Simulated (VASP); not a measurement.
# Zr3Sb (Pm-3m) in VASP: further runs

Runs on Zr3Sb. Level: PBEsol. Tasks: single point.

Program: VASP 6.6.1. These are calculated values, not measurements. Logs are shortened: lines on timing, memory, paths and dates and some standing lists are left out, and cuts for length are marked.

**1. The cell of the first run**

It takes space group Pm-3m (No. 221, cubic). The conventional cell has a = 4.283 Å, b = 4.283 Å, c = 4.283 Å, α = 90.00°, β = 90.00°, γ = 90.00°. Within 4.0 Å of Sb (site symmetry m-3m) lie 12 Zr at 3.03 Å. Zr (site symmetry 4/mmm) has 4 Sb at 3.03 Å and 8 Zr at 3.03 Å within 4.0 Å.

**2. Single point, PBEsol (Rh replaced by Zr, lengths x 1.105, strained)**

INCAR reads:

```
PREC = Accurate
ENCUT = 520
EDIFF = 1E-6
ISMEAR = 0
SIGMA = 0.1
LREAL = F
LASPH = T
NELM = 100
ALGO = Normal
ISIF = 2
LWAVE = F
LCHARG = F
GGA = PS
NBANDS = 28
```

KPOINTS reads:

```
Automatic mesh
0
Gamma
  10 10 10
```

POSCAR reads:

```
Zr3Sb
1.0
    4.2829361165      0.0000000000      0.0000000000
    0.0000000000      4.2829361165      0.0000000000
    0.0000000000      0.0000000000      4.2829361165
Sb Zr
1 3
Direct
    0.0000000000      0.0000000000      0.0000000000
    0.5000000000      0.5000000000      0.0000000000
    0.5000000000      0.0000000000      0.5000000000
    0.0000000000      0.5000000000      0.5000000000
```

Potentials or basis: VASP PAW PBE potentials, release 64 (Sb, Zr_sv).

Launch:

```sh
$ cat potpaw_PBE.64/Sb/POTCAR potpaw_PBE.64/Zr_sv/POTCAR > POTCAR
$ mpirun -np 1 vasp_std > vasp.out
```

OUTCAR:

```text
PREC = Accurate
   ENCUT = 520
   EDIFF = 1E-6
   ISMEAR = 0
   LREAL = F
   LASPH = T
   NELM = 100
   ISIF = 2
   GGA = PS

 ion  position               nearest neighbor table
   1  0.000  0.000  0.000-   2 3.03   3 3.03   4 3.03   3 3.03   4 3.03   2 3.03   4 3.03   4 3.03
                             2 3.03   3 3.03   3 3.03   2 3.03
   2  0.500  0.500  0.000-   1 3.03   3 3.03   4 3.03   3 3.03   4 3.03   1 3.03   3 3.03   3 3.03
                             1 3.03   4 3.03   4 3.03   1 3.03
   3  0.500  0.000  0.500-   1 3.03   2 3.03   4 3.03   1 3.03   2 3.03   2 3.03   4 3.03   2 3.03
                             1 3.03   4 3.03   1 3.03   4 3.03
   4  0.000  0.500  0.500-   1 3.03   2 3.03   3 3.03   1 3.03   2 3.03   1 3.03   3 3.03   1 3.03
                             2 3.03   3 3.03   2 3.03   3 3.03

  LATTYP: Found a simple cubic cell.
 ALAT       =     4.2829361165

  Lattice vectors:

 A1 = (   4.2829361165,   0.0000000000,   0.0000000000)
 A2 = (   0.0000000000,   4.2829361165,   0.0000000000)
 A3 = (   0.0000000000,   0.0000000000,   4.2829361165)

Analysis of symmetry for initial positions (statically):
=====================================================================
 Subroutine PRICEL returns:
 Original cell was already a primitive cell.

 Routine SETGRP: Setting up the symmetry group for a
 simple cubic supercell.

 Subroutine GETGRP returns: Found 48 space group operations
 (whereof 48 operations were pure point group operations)
 out of a pool of 48 trial point group operations.

The static configuration has the point symmetry O_h .

Analysis of symmetry for dynamics (positions and initial velocities):
=====================================================================
 Subroutine PRICEL returns:
 Original cell was already a primitive cell.

 Routine SETGRP: Setting up the symmetry group for a
 simple cubic supercell.

 Subroutine GETGRP returns: Found 48 space group operations
 (whereof 48 operations were pure point group operations)
 out of a pool of 48 trial point group operations.

The dynamic configuration has the point symmetry O_h .

 Subroutine INISYM returns: Found 48 space group operations
 (whereof 48 operations are pure point group operations),
 and found     1 'primitive' translations

----------------------------------------------------------------------------------------

                                     Primitive cell

  volume of cell :      78.5642

  direct lattice vectors                    reciprocal lattice vectors
     4.282936117  0.000000000  0.000000000     0.233484687  0.000000000  0.000000000
[... 88 lines left out ...]
   ENCUT  =  520.0 eV  38.22 Ry    6.18 a.u.   7.96  7.96  7.96*2*pi/ulx,y,z
   NELM   =    100;   NELMIN=  2; NELMDL= -5     # of ELM steps
   EDIFF  = 0.1E-05   stopping-criterion for ELM
   LREAL  =      F    real-space projection
[... 7 lines left out ...]
   TEBEG  =    0.0;   TEEND  =   0.0 temperature during run
   PSTRESS=    0.0 pullay stress
   NELECT =      41.0000    total number of electrons
   NUPDOWN=      -1.0000    fix difference up-down
   EMIN   =  10.00;   EMAX   =-10.00  energy-range for DOS
   EFERMI =   0.00;   METHOD = LEGACY
   ISMEAR =     0;   SIGMA  =   0.10  broadening in eV -4-tet -1-fermi 0-gaus
   EFERMI_NEDOS =   21; number of points for ismear=-14 and -15
   IALGO  =     38    algorithm
   IMIX   =      4    mixing-type and parameters
     AMIX     =   0.40;   BMIX     =  1.00
     AMIX_MAG =   1.60;   BMIX_MAG =  1.00
  volume/ion in A,a.u.               =      19.64       132.54
  Fermi-wavevector in a.u.,A,eV,Ry     =   1.318038  2.490730 23.636361  1.737224
  Thomas-Fermi vector in A             =   2.448036
   LORBIT       =      0    0 simple, 1 ext, 2 COOP (PROOUT), +10 PAW based schemes
   GGA     = PS    functional components
   LHFCALC =     F    Hartree Fock is set to
   AEXX    =    0.0000 exact exchange contribution
   IVDW    =     0    specifies the selected vdW correction
   LEPSILON=     F    determine dielectric tensor
   LRPA    =     F    only Hartree local field effects (RPA)
 non-spin polarized calculation
 Gauss-broadening in eV      SIGMA  =   0.10
  energy-cutoff  :      520.00
  volume of cell :       78.56
 maximum number of plane-waves:      2176
 NGX is ok and might be reduce to    32
   NGX = 15   NGY = 15   NGZ = 15

 number of electron      41.0000000 magnetization

 Free energy of the ion-electron system (eV)
  ---------------------------------------------------
  ext. energy  EPLUGINS =         0.00000000
  ---------------------------------------------------
  free energy    TOTEN  =       -33.47415981 eV

  energy without entropy =      -33.44856123  energy(sigma->0) =      -33.46136052

 E-fermi :  11.3789     XC(G=0): -11.9350

 val. band max:       11.3697762307   @ k =   0.2000   0.2000   0.2000
 cond. band min:      11.4114244130   @ k =   0.4000   0.4000   0.2000
 fundamental gap:      0.0416481824
 Fermi energy:        11.3788909109

 k-point     1 :       0.0000    0.0000    0.0000
  band No.  band energies     occupation
      1     -37.0384      2.00000
      2     -36.7563      2.00000
      3     -36.7563      2.00000
      4     -15.6032      2.00000
      5     -15.6032      2.00000
      6     -15.6032      2.00000
[... 733 lines left out ...]
     27      15.0947      0.00000
     28      15.4421      0.00000

 [... further k-points ...]

------------------------ aborting loop because EDIFF is reached ----------------------------------------

  FORCE on cell =-STRESS in cart. coord.  units (eV):
  Direction    XX          YY          ZZ          XY          YZ          ZX
  --------------------------------------------------------------------------------------
  -------------------------------------------------------------------------------------
  Total        5.3695006      5.3695006      5.3695006     -0.0000000      0.0000000      0.0000000
  in kB      109.5014040    109.5014040    109.5014040     -0.0000000      0.0000000      0.0000000
  external PRESSURE =     109.5014040 kB  Pullay stress =       0.0000000 kB

 VOLUME and BASIS-vectors are now :
 -----------------------------------------------------------------------------
  energy-cutoff  :      520.00
  volume of cell :       78.56
      direct lattice vectors                 reciprocal lattice vectors
     4.282936117  0.000000000  0.000000000     0.233484687  0.000000000  0.000000000
     0.000000000  4.282936117  0.000000000     0.000000000  0.233484687  0.000000000
     0.000000000  0.000000000  4.282936117     0.000000000  0.000000000  0.233484687

 POSITION                                       TOTAL-FORCE (eV/Angst)
 -----------------------------------------------------------------------------------
      0.00000      0.00000      0.00000         0.000000      0.000000      0.000000
      2.14147      2.14147      0.00000         0.000000      0.000000      0.000000
      2.14147      0.00000      2.14147         0.000000      0.000000      0.000000
      0.00000      2.14147      2.14147         0.000000      0.000000      0.000000
 -----------------------------------------------------------------------------------
    total drift:                                0.000000     -0.000000     -0.000000

  FREE ENERGIE OF THE ION-ELECTRON SYSTEM (eV)
  ---------------------------------------------------
  free  energy   TOTEN  =       -33.4741598074 eV

  energy  without entropy=      -33.4485612339  energy(sigma->0) =      -33.46136052
```

OSZICAR:

```text
N       E                     dE             d eps       ncg     rms          rms(c)
DAV:   1     0.402757417064E+03    0.40276E+03   -0.20639E+04  3136   0.140E+03
DAV:   2    -0.893847549313E+00   -0.40365E+03   -0.39580E+03  3572   0.416E+02
DAV:   3    -0.321547571025E+02   -0.31261E+02   -0.30620E+02  5516   0.880E+01
DAV:   4    -0.344392010047E+02   -0.22844E+01   -0.22724E+01  4340   0.233E+01
DAV:   5    -0.345485464448E+02   -0.10935E+00   -0.10929E+00  4800   0.441E+00    0.256E+01
DAV:   6    -0.336250321783E+02    0.92351E+00   -0.15559E+00  3532   0.783E+00    0.113E+01
DAV:   7    -0.334738288208E+02    0.15120E+00   -0.96847E-01  4652   0.532E+00    0.163E+00
DAV:   8    -0.334750744685E+02   -0.12456E-02   -0.10593E-01  4088   0.193E+00    0.335E-01
DAV:   9    -0.334740604550E+02    0.10140E-02   -0.78837E-03  4192   0.503E-01    0.163E-01
DAV:  10    -0.334741677998E+02   -0.10734E-03   -0.72689E-04  4668   0.190E-01    0.312E-02
DAV:  11    -0.334741657431E+02    0.20567E-05   -0.41419E-05  4596   0.356E-02    0.131E-02
DAV:  12    -0.334741601169E+02    0.56262E-05   -0.48648E-06  3644   0.146E-02    0.306E-03
DAV:  13    -0.334741598074E+02    0.30948E-06   -0.40125E-07  2120   0.540E-03
   1 F= -.33474160E+02 E0= -.33461361E+02  d E =-.255986E-01
```

stdout:

```text
POSCAR found type information on POSCAR SbZr
 POSCAR found :  2 types and       4 ions
 scaLAPACK will be used
 -----------------------------------------------------------------------------
|                                                                             |
|                                                                             |
|     You enforced a specific xc type in the INCAR file but a different       |
|     I HOPE YOU KNOW WHAT YOU ARE DOING!                                     |
|                                                                             |
 -----------------------------------------------------------------------------

 LDA part: xc-table for (Slater+PW92), standard interpolation
 POSCAR, INCAR and KPOINTS ok, starting setup
 FFT: planning ... GRIDC
 FFT: planning ... GRID_SOFT
 FFT: planning ... GRID
 WAVECAR not read
 entering main loop
```

It took 67 s on 1 thread of Intel Xeon Platinum 8259CL at 2.50GHz (Skylake/Cascade Lake), shared host; peak memory 0.25 GiB.

What came out:

```yaml
Free_energy: -33.4742 eV
Pressure: 11.0 GPa
Band_gap_on_the_k_mesh: zero (an odd number of electrons rules out a gap without spin polarisation)
```

Caveat: the cell differs from its parent crystal (Rh replaced by Zr, lengths x 1.105, strained); the cell stands under pressure; the PAW data sets were made with another functional, which shifts forces and pressure a little; spin-orbit coupling is left out, which moves the levels of the heavy elements.

**3. Single point, PBEsol (Rh replaced by Zr, lengths x 1.105, strained)**

INCAR reads:

```
SYSTEM = Zr3Sb
PREC = Accurate ; ENCUT = 520
EDIFF = 1E-6 ; ISMEAR = 0
SIGMA = 0.1 ; LREAL = .FALSE.
LASPH = .TRUE. ; NELM = 100
ALGO = Normal ; ISIF = 2
LWAVE = .FALSE. ; LCHARG = .FALSE.
GGA = PS ; NBANDS = 28
```

KPOINTS reads:

```
Automatic mesh
0
G
  10 10 10
  0 0 0
```

POSCAR reads:

```
Zr3Sb
1.0
    4.4045092915      0.0000000000      0.0000000000
    0.0000000000      4.4045092915      0.0000000000
    0.0000000000      0.0000000000      4.4045092915
Sb Zr
1 3
Direct
    0.0000000000      0.0000000000      0.0000000000
    0.5000000000      0.5000000000      0.0000000000
    0.5000000000      0.0000000000      0.5000000000
    0.0000000000      0.5000000000      0.5000000000
```

Potentials or basis: VASP PAW PBE potentials, release 64 (Sb, Zr_sv).

Launch:

```sh
$ cat potpaw_PBE.64/Sb/POTCAR potpaw_PBE.64/Zr_sv/POTCAR > POTCAR
$ mpirun -np 1 vasp_std > vasp.out
```

Run time: 99 s. Hardware: 1 thread of Intel Xeon Platinum 8259CL at 2.50GHz (Skylake/Cascade Lake), shared host; peak memory 0.27 GiB.

The run converged. Its results:

* Free energy: -33.6908 eV
* Pressure: -0.2 GPa
* Band gap on the k mesh: zero (an odd number of electrons rules out a gap without spin polarisation)

Levels at points of the mesh, in eV from the Fermi level:
| k point | band 16 | band 17 | band 18 | band 19 | band 20 | band 21 | band 22 | band 23 | band 24 | band 25 |
| --- | --- | --- | --- | --- | --- | --- | --- | --- | --- | --- |
| (0.00, 0.00, 0.00) | -2.53 | -1.84 | -1.84 | -1.84 | -1.66 | -1.66 | -1.66 | 2.04 | 2.04 | 2.04 |
| (0.50, 0.00, 0.00) | -3.21 | -2.33 | -1.22 | -0.86 | 0.50 | 0.50 | 0.50 | 0.70 | 1.87 | 1.88 |
| (0.50, 0.50, 0.00) | -3.78 | -1.14 | -0.75 | -0.75 | -0.53 | 0.58 | 0.58 | 1.17 | 1.85 | 1.85 |
| (0.50, 0.50, 0.50) | -3.06 | -2.55 | -2.55 | -2.55 | 0.55 | 0.55 | 0.55 | 1.58 | 1.89 | 1.89 |

Caveat: the cell differs from its parent crystal (Rh replaced by Zr, lengths x 1.105, strained); the PAW data sets were made with another functional, which shifts forces and pressure a little; spin-orbit coupling is left out, which moves the levels of the heavy elements.

The gap in the log of VASP goes by the Fermi energy; the results here count the filled bands.